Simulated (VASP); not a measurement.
# YSe (I4/mmm) in VASP: single point with r2SCAN

Aim: the single point of YSe with r2SCAN.

Program: VASP 6.6.1. These are calculated values, not measurements. Logs are shortened: lines on timing, memory, paths and dates and some standing lists are left out, and cuts for length are marked.

### 1 The cell of the first run

Symmetry: I4/mmm, No. 139, tetragonal system. Conventional cell: a = 4.310 Å, b = 4.310 Å, c = 5.750 Å, α = 90.00°, β = 90.00°, γ = 90.00°. Within 3.8 Å of Y (site symmetry 4/mmm) lie 6 Se at 2.88 to 3.05 Å. Se (site symmetry 4/mmm) has 6 Y at 2.88 to 3.05 Å within 3.8 Å.

### 2 Single point, r2SCAN (strain +0.0600 x Voigt [1, 1, 0, 0, 0, 0])

POSCAR reads:

```
YSe
1.0
    0.0000000000      3.0475000000      2.8750000000
    3.0475000000      0.0000000000      2.8750000000
    3.0475000000      3.0475000000      0.0000000000
Y Se
1 1
Direct
    0.0000000000      0.0000000000      0.0000000000
    0.5000000000      0.5000000000      0.5000000000
```

INCAR.step1 reads:

```
SYSTEM = YSe
PREC = Accurate
ENCUT = 520
ISMEAR = 0
SIGMA = 0.15
LREAL = .FALSE.
LASPH = .TRUE.
NELM = 60
NBANDS = 16
GGA = PE
ALGO = Normal
EDIFF = 1E-4
LWAVE = .TRUE.
LCHARG = .FALSE.
```

INCAR.step2 reads:

```
SYSTEM = YSe
PREC = Accurate
ENCUT = 520
EDIFF = 1E-7
ISMEAR = 0
SIGMA = 0.15
LREAL = .FALSE.
LASPH = .TRUE.
NELM = 60
ALGO = Normal
ISIF = 2
LWAVE = .FALSE.
LCHARG = .FALSE.
METAGGA = R2SCAN
LMIXTAU = .TRUE.
NBANDS = 16
ISTART = 1
```

KPOINTS reads:

```
regular mesh
0
G
  14 14 14
  0 0 0
```

Potentials or basis: VASP PAW PBE potentials, release 64 (Y_sv, Se).

The run is started by

```console
$ cat potpaw_PBE.64/Y_sv/POTCAR potpaw_PBE.64/Se/POTCAR > POTCAR
$ cp INCAR.step1 INCAR
$ mpirun -np 1 vasp_std > vasp.out
$ cp INCAR.step2 INCAR
$ mpirun -np 1 vasp_std > vasp.out
```

OUTCAR:

```text
SYSTEM = YSe
   PREC = Accurate
   ENCUT = 520
   EDIFF = 1E-7
   ISMEAR = 0
   LREAL = .FALSE.
   LASPH = .TRUE.
   NELM = 60
   ISIF = 2
   METAGGA = R2SCAN
   ISTART = 1

 ion  position               nearest neighbor table
   1  0.000  0.000  0.000-   2 2.88   2 2.88   2 3.05   2 3.05   2 3.05   2 3.05
   2  0.500  0.500  0.500-   1 2.88   1 2.88   1 3.05   1 3.05   1 3.05   1 3.05

  LATTYP: Found a body centered tetragonal cell.
 ALAT       =     4.3098158313
 C/A-ratio  =     1.3341637381

  Lattice vectors:

 A1 = (   0.0000000000,  -3.0475000000,  -2.8750000000)
 A2 = (   0.0000000000,   3.0475000000,  -2.8750000000)
 A3 = (   3.0475000000,   0.0000000000,   2.8750000000)

Analysis of symmetry for initial positions (statically):
=====================================================================
 Subroutine PRICEL returns:
 Original cell was already a primitive cell.

 Routine SETGRP: Setting up the symmetry group for a
 body centered tetragonal supercell.

 Subroutine GETGRP returns: Found 16 space group operations
 (whereof 16 operations were pure point group operations)
 out of a pool of 16 trial point group operations.

The static configuration has the point symmetry D_4h.

Analysis of symmetry for dynamics (positions and initial velocities):
=====================================================================
 Subroutine PRICEL returns:
 Original cell was already a primitive cell.

 Routine SETGRP: Setting up the symmetry group for a
 body centered tetragonal supercell.

 Subroutine GETGRP returns: Found 16 space group operations
 (whereof 16 operations were pure point group operations)
 out of a pool of 16 trial point group operations.

The dynamic configuration has the point symmetry D_4h.

 Subroutine INISYM returns: Found 16 space group operations
 (whereof 16 operations are pure point group operations),
 and found     1 'primitive' translations

----------------------------------------------------------------------------------------

                                     Primitive cell

  volume of cell :      53.4017

  direct lattice vectors                    reciprocal lattice vectors
     0.000000000  3.047500000  2.875000000    -0.164068909  0.164068909  0.173913043
     3.047500000  0.000000000  2.875000000     0.164068909 -0.164068909  0.173913043
     3.047500000  3.047500000  0.000000000     0.164068909  0.164068909 -0.173913043

  length of vectors
     4.189615883  4.189615883  4.309815831     0.289970620  0.289970620  0.289970620

[... 81 lines left out ...]
   LREAL  =      F    real-space projection
   EDIFFG = 0.1E-05   stopping-criterion for IOM
   NSW    =      0    number of steps for IOM
   IBRION =     -1    ionic relax: 0-MD 1-quasi-New 2-CG
   NFREE  =      0    steps in history (QN), initial steepest desc. (CG)
   ISIF   =      2    stress and relaxation
   ISYM   =      2    0-nonsym 1-usesym 2-fastsym
   POTIM  = 0.5000    time-step for ionic-motion
   TEBEG  =    0.0;   TEEND  =   0.0 temperature during run
   PSTRESS=    0.0 pullay stress
   NELECT =      17.0000    total number of electrons
   NUPDOWN=      -1.0000    fix difference up-down
   EMIN   =  10.00;   EMAX   =-10.00  energy-range for DOS
   EFERMI =   0.00;   METHOD = LEGACY
   ISMEAR =     0;   SIGMA  =   0.15  broadening in eV -4-tet -1-fermi 0-gaus
   EFERMI_NEDOS =   21; number of points for ismear=-14 and -15
   IALGO  =     38    algorithm
   IMIX   =      4    mixing-type and parameters
     AMIX     =   0.40;   BMIX     =  1.00
     AMIX_MAG =   1.60;   BMIX_MAG =  1.00
  volume/ion in A,a.u.               =      26.70       180.19
  Fermi-wavevector in a.u.,A,eV,Ry     =   1.117822  2.112378 17.000838  1.249526
  Thomas-Fermi vector in A             =   2.254448
   LORBIT       =      0    0 simple, 1 ext, 2 COOP (PROOUT), +10 PAW based schemes
   METAGGA = R2SCAN    functional components
   LHFCALC =     F    Hartree Fock is set to
   AEXX    =    0.0000 exact exchange contribution
   IVDW    =     0    specifies the selected vdW correction
   LEPSILON=     F    determine dielectric tensor
   LRPA    =     F    only Hartree local field effects (RPA)
 non-spin polarized calculation
 Gauss-broadening in eV      SIGMA  =   0.15
  energy-cutoff  :      520.00
  volume of cell :       53.40
 maximum number of plane-waves:      1453
   NGX = 15   NGY = 15   NGZ = 17

 number of electron      16.9999999 magnetization

 Free energy of the ion-electron system (eV)
  ---------------------------------------------------
  ext. energy  EPLUGINS =         0.00000000
  ---------------------------------------------------
  free energy    TOTEN  =       -38.44849003 eV

  energy without entropy =      -38.43445200  energy(sigma->0) =      -38.44147101

 E-fermi :   5.4263     XC(G=0): -10.1020

 val. band max:        5.4194482602   @ k =  -0.2857   0.2857   0.2143
 cond. band min:       5.4327668269   @ k =   0.3571   0.2143   0.1429
 fundamental gap:      0.0133185667
 Fermi energy:         5.4263283900

 k-point     1 :       0.0000    0.0000    0.0000
  band No.  band energies     occupation
      1     -40.4133      2.00000
      2     -19.7052      2.00000
      3     -19.7052      2.00000
      4     -19.6863      2.00000
      5     -10.2335      2.00000
      6       1.8466      2.00000
[... 433 lines left out ...]
      3     -19.7261      2.00000
      4     -19.7112      2.00000
      5      -9.7841      2.00000
      6      -0.3988      2.00000
[... 8 lines left out ...]
     15      12.5178      0.00000
     16      13.0871      0.00000

 [... further k-points ...]

------------------------ aborting loop because EDIFF is reached ----------------------------------------

  FORCE on cell =-STRESS in cart. coord.  units (eV):
  Direction    XX          YY          ZZ          XY          YZ          ZX
  --------------------------------------------------------------------------------------
  -------------------------------------------------------------------------------------
  Total       -3.0030096     -3.0030096     -0.7466023      0.0000000      0.0000000      0.0000000
  in kB      -90.0973527    -90.0973527    -22.3998267      0.0000000      0.0000000      0.0000000
  external PRESSURE =     -67.5315107 kB  Pullay stress =       0.0000000 kB

 VOLUME and BASIS-vectors are now :
 -----------------------------------------------------------------------------
  energy-cutoff  :      520.00
  volume of cell :       53.40
      direct lattice vectors                 reciprocal lattice vectors
     0.000000000  3.047500000  2.875000000    -0.164068909  0.164068909  0.173913043
     3.047500000  0.000000000  2.875000000     0.164068909 -0.164068909  0.173913043
     3.047500000  3.047500000  0.000000000     0.164068909  0.164068909 -0.173913043

 POSITION                                       TOTAL-FORCE (eV/Angst)
 -----------------------------------------------------------------------------------
      0.00000      0.00000      0.00000         0.000000      0.000000      0.000000
      3.04750      3.04750      2.87500        -0.000000     -0.000000      0.000000
 -----------------------------------------------------------------------------------
    total drift:                                0.000000     -0.000000     -0.000000

  FREE ENERGIE OF THE ION-ELECTRON SYSTEM (eV)
  ---------------------------------------------------
  free  energy   TOTEN  =       -38.4484900290 eV

  energy  without entropy=      -38.4344519989  energy(sigma->0) =      -38.44147101
```

OUTCAR.step1:

```text
SYSTEM = YSe
   PREC = Accurate
   ENCUT = 520
   ISMEAR = 0
   LREAL = .FALSE.
   LASPH = .TRUE.
[... 678 lines left out ...]
      0.00000      0.00000      0.00000         0.000000      0.000000      0.000000
      3.04750      3.04750      2.87500        -0.000000     -0.000000     -0.000000
 -----------------------------------------------------------------------------------
    total drift:                                0.000000     -0.000000     -0.000000

  FREE ENERGIE OF THE ION-ELECTRON SYSTEM (eV)
  ---------------------------------------------------
  free  energy   TOTEN  =       -13.3345713688 eV

  energy  without entropy=      -13.3196501672  energy(sigma->0) =      -13.32711077
```

OSZICAR.step1:

```text
N       E                     dE             d eps       ncg     rms          rms(c)
DAV:   1     0.602240579806E+02    0.60224E+02   -0.77433E+03  7808   0.950E+02
DAV:   2    -0.105071079524E+02   -0.70731E+02   -0.66873E+02 10720   0.197E+02
DAV:   3    -0.139793226575E+02   -0.34722E+01   -0.34504E+01 10456   0.343E+01
DAV:   4    -0.140823658095E+02   -0.10304E+00   -0.10300E+00 10528   0.568E+00
DAV:   5    -0.140838457482E+02   -0.14799E-02   -0.14799E-02 10096   0.577E-01    0.189E+01
DAV:   6    -0.134103226127E+02    0.67352E+00   -0.87662E-01  8872   0.526E+00    0.144E+01
DAV:   7    -0.133439560833E+02    0.66367E-01   -0.39204E-01 11112   0.355E+00    0.530E+00
DAV:   8    -0.133358278217E+02    0.81283E-02   -0.71783E-02  8984   0.153E+00    0.280E-01
DAV:   9    -0.133347352628E+02    0.10926E-02   -0.68126E-03  9416   0.492E-01    0.156E-01
DAV:  10    -0.133345835611E+02    0.15170E-03   -0.94279E-04  9128   0.217E-01    0.131E-01
DAV:  11    -0.133345713688E+02    0.12192E-04   -0.11207E-04  6648   0.818E-02
   1 F= -.13334571E+02 E0= -.13327111E+02  d E =-.149212E-01
```

Run time: 9 min. Hardware: 1 thread of Intel Xeon Platinum 8488C (Sapphire Rapids), shared host; peak memory 0.38 GiB.

What came out:

- Free energy: -38.4485 eV
- Pressure: -6.8 GPa
- Band gap on the k mesh: zero (an odd number of electrons rules out a gap without spin polarisation)

Stress tensor (GPa, compression positive):
```
-9.01  0.00  0.00
 0.00 -9.01  0.00
 0.00  0.00 -2.24
```

Caveat: the cell differs from its parent crystal (strain +0.0600 x Voigt [1, 1, 0, 0, 0, 0]); the stress differs along the axes, from -9 to -2 GPa; the PAW data sets were made with another functional, which shifts forces and pressure a little.
